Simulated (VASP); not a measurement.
# NbTe2 (P-3m1) in VASP: further runs

The runs below take NbTe2 through single point, relaxation of volume and atoms at fixed shape, with PBEsol.

Everything below comes from runs of VASP 6.6.1. Logs are shortened: lines on timing, memory, paths and dates and some standing lists are left out, and cuts for length are marked.

**1. The cell of the first run**

It takes space group P-3m1 (No. 164, trigonal). The conventional cell has a = 3.601 Å, b = 3.601 Å, c = 6.920 Å, α = 90.00°, β = 90.00°, γ = 120.00°. Within 3.7 Å of Nb (site symmetry -3m) lie 6 Te at 2.78 Å and 6 Nb at 3.60 Å. Te (site symmetry 3m) has 3 Nb at 2.78 Å and 9 Te at 3.60 to 3.83 Å within 3.9 Å.

**2. Single point, PBEsol**

INCAR

```
  PREC = Accurate
  ENCUT = 500
  EDIFF = 1E-6
  ISMEAR = -1
  SIGMA = 0.1
  LREAL = False
  LASPH = True
  NELM = 120
  ALGO = Normal
  ISIF = 2
  LWAVE = False
  LCHARG = False
  GGA = PS
  NBANDS = 20
  GGA_COMPAT = False
```

KPOINTS

```
Automatic mesh
0
Gamma
  6 6 3
```

POSCAR

```
NbTe2
1.0
    3.6014380626      0.0000000000      0.0000000000
   -1.8007190313      3.1189368524      0.0000000000
    0.0000000000      0.0000000000      6.9195773381
Nb Te
1 2
Direct
    0.0000000000      0.0000000000      0.0000000000
    0.6666666667      0.3333333333      0.7325324067
    0.3333333333      0.6666666667      0.2674675933
```

Potentials or basis: VASP PAW PBE potentials, release 64 (Nb_sv, Te).

Command:

```console
cat potpaw_PBE.64/Nb_sv/POTCAR potpaw_PBE.64/Te/POTCAR > POTCAR
mpirun -np 1 vasp_std > vasp.out
```

OUTCAR:

```text
PREC = Accurate
   ENCUT = 500
   EDIFF = 1E-6
   ISMEAR = -1
   LREAL = False
   LASPH = True
   NELM = 120
   ISIF = 2
   GGA = PS

 ion  position               nearest neighbor table
   1  0.000  0.000  0.000-   2 2.78   3 2.78   2 2.78   3 2.78   2 2.78   3 2.78
   2  0.667  0.333  0.733-   1 2.78   1 2.78   1 2.78
   3  0.333  0.667  0.267-   1 2.78   1 2.78   1 2.78

  LATTYP: Found a hexagonal cell.
 ALAT       =     3.6014380626
 C/A-ratio  =     1.9213373152

  Lattice vectors:

 A1 = (   3.6014380626,   0.0000000000,   0.0000000000)
 A2 = (  -1.8007190313,   3.1189368524,   0.0000000000)
 A3 = (   0.0000000000,   0.0000000000,   6.9195773381)

Analysis of symmetry for initial positions (statically):
=====================================================================
 Subroutine PRICEL returns:
 Original cell was already a primitive cell.

 Routine SETGRP: Setting up the symmetry group for a
 hexagonal supercell.

 Subroutine GETGRP returns: Found 12 space group operations
 (whereof 12 operations were pure point group operations)
 out of a pool of 24 trial point group operations.

The static configuration has the point symmetry D_3d.

Analysis of symmetry for dynamics (positions and initial velocities):
=====================================================================
 Subroutine PRICEL returns:
 Original cell was already a primitive cell.

 Routine SETGRP: Setting up the symmetry group for a
 hexagonal supercell.

 Subroutine GETGRP returns: Found 12 space group operations
 (whereof 12 operations were pure point group operations)
 out of a pool of 24 trial point group operations.

The dynamic configuration has the point symmetry D_3d.

 Subroutine INISYM returns: Found 12 space group operations
 (whereof 12 operations are pure point group operations),
 and found     1 'primitive' translations

----------------------------------------------------------------------------------------

                                     Primitive cell

  volume of cell :      77.7252

  direct lattice vectors                    reciprocal lattice vectors
     3.601438063  0.000000000  0.000000000     0.277666860  0.160311037  0.000000000
    -1.800719031  3.118936852  0.000000000     0.000000000  0.320622073  0.000000000
     0.000000000  0.000000000  6.919577338     0.000000000  0.000000000  0.144517497

  length of vectors
     3.601438063  3.601438063  6.919577338     0.320622073  0.320622073  0.144517497

  position of ions in fractional coordinates (direct lattice)
     0.000000000  0.000000000  0.000000000
     0.666666667  0.333333333  0.732532407
     0.333333333  0.666666667  0.267467593

  ion indices of the primitive-cell ions
   primitive index   ion index
                 1           1
                 2           2
                 3           3

----------------------------------------------------------------------------------------

 KPOINTS: Automatic mesh

Automatic generation of k-mesh.
 Grid dimensions read from file:
 generate k-points for:    6    6    3

 Generating k-lattice:

  Cartesian coordinates                     Fractional coordinates (reciprocal lattice)
     0.046277810  0.026718506  0.000000000     0.166666667  0.000000000  0.000000000
     0.000000000  0.053437012  0.000000000     0.000000000  0.166666667  0.000000000
     0.000000000  0.000000000  0.048172499     0.000000000  0.000000000  0.333333333

  Length of vectors
     0.053437012  0.053437012  0.048172499

  Shift w.r.t. Gamma in fractional coordinates (k-lattice)
     0.000000000  0.000000000  0.000000000

 Subroutine IBZKPT returns following result:
 ===========================================

 Found     17 irreducible k-points:

 Following reciprocal coordinates:
            Coordinates               Weight
  0.000000  0.000000  0.000000      1.000000
  0.166667  0.000000  0.000000      6.000000
  0.333333  0.000000  0.000000      6.000000
  0.500000  0.000000  0.000000      3.000000
  0.166667  0.166667  0.000000      6.000000
  0.333333  0.166667  0.000000     12.000000
[... 9 lines left out ...]
 -0.166667  0.500000  0.333333     12.000000
  0.333333  0.333333  0.333333      4.000000
   k-points           NKPTS =     17   k-points in BZ     NKDIM =     17   number of bands    NBANDS=     20
   number of dos      NEDOS =    301   number of ions     NIONS =      3
   total plane-waves  NPLWV =  39200
   dimension x,y,z NGX =    28 NGY =   28 NGZ =   50
   dimension x,y,z NGXF=    56 NGYF=   56 NGZF=  100
   ions per type =               1   2
   NGX,Y,Z   is equivalent  to a cutoff of  12.93, 12.93, 12.01 a.u.
   NGXF,Y,Z  is equivalent  to a cutoff of  25.85, 25.85, 24.03 a.u.
 SYSTEM =  unknown system
   PREC   = accura    normal or accurate (medium, high low for compatibility)
   ISTART =      0    job   : 0-new  1-cont  2-samecut
   ICHARG =      2    charge: 1-file 2-atom 10-const
   ISPIN  =      1    spin polarized calculation?
   LNONCOLLINEAR =      F non collinear calculations
   LSORBIT =      F    spin-orbit coupling
   LASPH  =      T    aspherical Exc in radial PAW
   ENCUT  =  500.0 eV  36.75 Ry    6.06 a.u.   6.57  6.57 12.62*2*pi/ulx,y,z
   NELM   =    120;   NELMIN=  2; NELMDL= -5     # of ELM steps
   EDIFF  = 0.1E-05   stopping-criterion for ELM
   LREAL  =      F    real-space projection
   EDIFFG = 0.1E-04   stopping-criterion for IOM
   NSW    =      0    number of steps for IOM
   IBRION =     -1    ionic relax: 0-MD 1-quasi-New 2-CG
   NFREE  =      0    steps in history (QN), initial steepest desc. (CG)
   ISIF   =      2    stress and relaxation
   ISYM   =      2    0-nonsym 1-usesym 2-fastsym
   POTIM  = 0.5000    time-step for ionic-motion
   TEBEG  =    0.0;   TEEND  =   0.0 temperature during run
   PSTRESS=    0.0 pullay stress
   NELECT =      25.0000    total number of electrons
   NUPDOWN=      -1.0000    fix difference up-down
   EMIN   =  10.00;   EMAX   =-10.00  energy-range for DOS
   EFERMI =   0.00;   METHOD = LEGACY
   ISMEAR =    -1;   SIGMA  =   0.10  broadening in eV -4-tet -1-fermi 0-gaus
   EFERMI_NEDOS =   21; number of points for ismear=-14 and -15
   IALGO  =     38    algorithm
   IMIX   =      4    mixing-type and parameters
     AMIX     =   0.40;   BMIX     =  1.00
     AMIX_MAG =   1.60;   BMIX_MAG =  1.00
  volume/ion in A,a.u.               =      25.91       174.84
  Fermi-wavevector in a.u.,A,eV,Ry     =   1.121676  2.119660 17.118269  1.258157
  Thomas-Fermi vector in A             =   2.258331
   LORBIT       =      0    0 simple, 1 ext, 2 COOP (PROOUT), +10 PAW based schemes
   GGA     = PS    functional components
   LHFCALC =     F    Hartree Fock is set to
   AEXX    =    0.0000 exact exchange contribution
   IVDW    =     0    specifies the selected vdW correction
   LEPSILON=     F    determine dielectric tensor
   LRPA    =     F    only Hartree local field effects (RPA)
 non-spin polarized calculation
  energy-cutoff  :      500.00
  volume of cell :       77.73
 maximum number of plane-waves:      2017
 NGX is ok and might be reduce to    28
   NGX = 13   NGY = 13   NGZ = 25

 number of electron      25.0000001 magnetization

 Free energy of the ion-electron system (eV)
  ---------------------------------------------------
  ext. energy  EPLUGINS =         0.00000000
  ---------------------------------------------------
  free energy    TOTEN  =       -19.36800287 eV

  energy without entropy =      -19.30884482  energy(sigma->0) =      -19.33842384

 E-fermi :   8.1761     XC(G=0): -10.4483

 val. band max:        8.0975587953   @ k =   0.1667   0.0000   0.3333
 cond. band min:       8.2168331988   @ k =   0.0000   0.1667   0.3333
 fundamental gap:      0.1192744035
 Fermi energy:         8.1760872407

 k-point     1 :       0.0000    0.0000    0.0000
  band No.  band energies     occupation
      1     -47.0418      2.00000
      2     -23.1430      2.00000
      3     -23.0993      2.00000
      4     -23.0993      2.00000
      5      -4.8232      2.00000
      6      -3.4713      2.00000
[... 12 lines left out ...]
     19      13.8978      0.00000
     20      16.3493      0.00000

 k-point     2 :       0.1667    0.0000    0.0000
  band No.  band energies     occupation
      1     -47.0386      2.00000
      2     -23.1420      2.00000
      3     -23.1329      2.00000
      4     -23.1090      2.00000
      5      -4.4520      2.00000
      6      -3.2859      2.00000
[... 12 lines left out ...]
     19      15.0307      0.00000
     20      16.1587      0.00000

 k-point     3 :       0.3333    0.0000    0.0000
  band No.  band energies     occupation
      1     -47.0322      2.00000
      2     -23.2259      2.00000
      3     -23.1284      2.00000
      4     -23.1131      2.00000
      5      -3.5020      2.00000
      6      -2.8547      2.00000
[... 12 lines left out ...]
     19      13.9056      0.00000
     20      14.6730      0.00000

 k-point     4 :       0.5000    0.0000    0.0000
  band No.  band energies     occupation
      1     -47.0289      2.00000
      2     -23.2673      2.00000
      3     -23.1381      2.00000
      4     -23.1032      2.00000
      5      -2.7985      2.00000
      6      -2.6105      2.00000
[... 12 lines left out ...]
     19      14.0738      0.00000
     20      15.1226      0.00000

 k-point     5 :       0.1667    0.1667    0.0000
  band No.  band energies     occupation
      1     -47.0338      2.00000
      2     -23.1969      2.00000
      3     -23.1323      2.00000
      4     -23.1177      2.00000
      5      -3.7820      2.00000
      6      -2.9711      2.00000
[... 12 lines left out ...]
     19      15.1676      0.00000
     20      15.3323      0.00000

 k-point     6 :       0.3333    0.1667    0.0000
  band No.  band energies     occupation
      1     -47.0289      2.00000
      2     -23.2456      2.00000
      3     -23.1602      2.00000
      4     -23.1032      2.00000
      5      -2.8499      2.00000
      6      -2.5996      2.00000
[... 12 lines left out ...]
     19      14.7376      0.00000
     20      15.4160      0.00000

 k-point     7 :       0.3333    0.3333    0.0000
  band No.  band energies     occupation
      1     -47.0273      2.00000
      2     -23.2158      2.00000
      3     -23.2158      2.00000
      4     -23.0984      2.00000
      5      -2.4595      2.00000
      6      -2.4595      2.00000
[... 12 lines left out ...]
     19      16.2148      0.00000
     20      16.2148      0.00000
[... 116 lines left out ...]
 k-point    13 :       0.5000    0.0000    0.3333
  band No.  band energies     occupation
      1     -47.0289      2.00000
      2     -23.2673      2.00000
      3     -23.1381      2.00000
      4     -23.1032      2.00000
      5      -2.9404      2.00000
      6      -2.4328      2.00000
[... 12 lines left out ...]
     19      13.0645      0.00000
     20      13.7567      0.00000

 k-point    14 :       0.1667    0.1667    0.3333
  band No.  band energies     occupation
      1     -47.0338      2.00000
      2     -23.1969      2.00000
      3     -23.1323      2.00000
      4     -23.1177      2.00000
      5      -3.6047      2.00000
      6      -3.1997      2.00000
[... 12 lines left out ...]
     19      15.4466      0.00000
     20      16.0169      0.00000

 k-point    15 :       0.3333    0.1667    0.3333
  band No.  band energies     occupation
      1     -47.0289      2.00000
      2     -23.2456      2.00000
      3     -23.1602      2.00000
      4     -23.1032      2.00000
      5      -2.8174      2.00000
      6      -2.6344      2.00000
[... 12 lines left out ...]
     19      14.2207      0.00000
     20      15.3559      0.00000

 k-point    16 :      -0.1667    0.5000    0.3333
  band No.  band energies     occupation
      1     -47.0289      2.00000
      2     -23.2456      2.00000
      3     -23.1602      2.00000
      4     -23.1032      2.00000
      5      -2.9265      2.00000
      6      -2.5015      2.00000
[... 12 lines left out ...]
     19      14.3684      0.00000
     20      14.8696      0.00000

 k-point    17 :       0.3333    0.3333    0.3333
  band No.  band energies     occupation
      1     -47.0273      2.00000
      2     -23.2158      2.00000
      3     -23.2158      2.00000
      4     -23.0984      2.00000
      5      -2.4640      2.00000
      6      -2.4640      2.00000
[... 12 lines left out ...]
     19      14.7632      0.00000
     20      14.7632      0.00000

------------------------ aborting loop because EDIFF is reached ----------------------------------------

  FORCE on cell =-STRESS in cart. coord.  units (eV):
  Direction    XX          YY          ZZ          XY          YZ          ZX
  --------------------------------------------------------------------------------------
  -------------------------------------------------------------------------------------
  Total        0.1395919      0.1395919     -0.3258084      0.0000000      0.0000000      0.0000000
  in kB        2.8774566      2.8774566     -6.7160007      0.0000000      0.0000000      0.0000000
  external PRESSURE =      -0.3203625 kB  Pullay stress =       0.0000000 kB

 VOLUME and BASIS-vectors are now :
 -----------------------------------------------------------------------------
  energy-cutoff  :      500.00
  volume of cell :       77.73
      direct lattice vectors                 reciprocal lattice vectors
     3.601438063  0.000000000  0.000000000     0.277666860  0.160311037  0.000000000
    -1.800719031  3.118936852  0.000000000     0.000000000  0.320622073  0.000000000
     0.000000000  0.000000000  6.919577338     0.000000000  0.000000000  0.144517497

 POSITION                                       TOTAL-FORCE (eV/Angst)
 -----------------------------------------------------------------------------------
      0.00000      0.00000      0.00000        -0.000000      0.000000     -0.000000
      1.80072      1.03965      5.06881        -0.000000      0.000000     -0.007853
     -0.00000      2.07929      1.85076         0.000000      0.000000      0.007853
 -----------------------------------------------------------------------------------
    total drift:                               -0.000000     -0.000000      0.000000

  FREE ENERGIE OF THE ION-ELECTRON SYSTEM (eV)
  ---------------------------------------------------
  free  energy   TOTEN  =       -19.3680028704 eV

  energy  without entropy=      -19.3088448176  energy(sigma->0) =      -19.33842384
```

Run time: 24 s. Hardware: 1 thread of Intel Xeon Platinum 8375C at 2.90GHz (Ice Lake), shared host; peak memory 0.19 GiB.

What came out:

| Quantity | Value |
| --- | --- |
| Free energy | -19.3680 eV |
| Pressure | 0.0 GPa |
| Largest force | 0.008 eV/Å |
| Band gap on the k mesh | zero (an odd number of electrons rules out a gap without spin polarisation) |

Forces in eV/Å, atoms in the order of the input:
```
Nb   0.000  0.000  0.000
Te   0.000  0.000 -0.008
Te   0.000  0.000  0.008
```

Caveat: the PAW data sets were made with another functional, which shifts forces and pressure a little; spin-orbit coupling is left out, which moves the levels of the heavy elements; this functional lacks dispersion, which binds layers or chains, so the pressure and a relaxed spacing across them are unreliable.

(Continued in part 2 of 2.)

The gap in the log of VASP goes by the Fermi energy; the results here count the filled bands.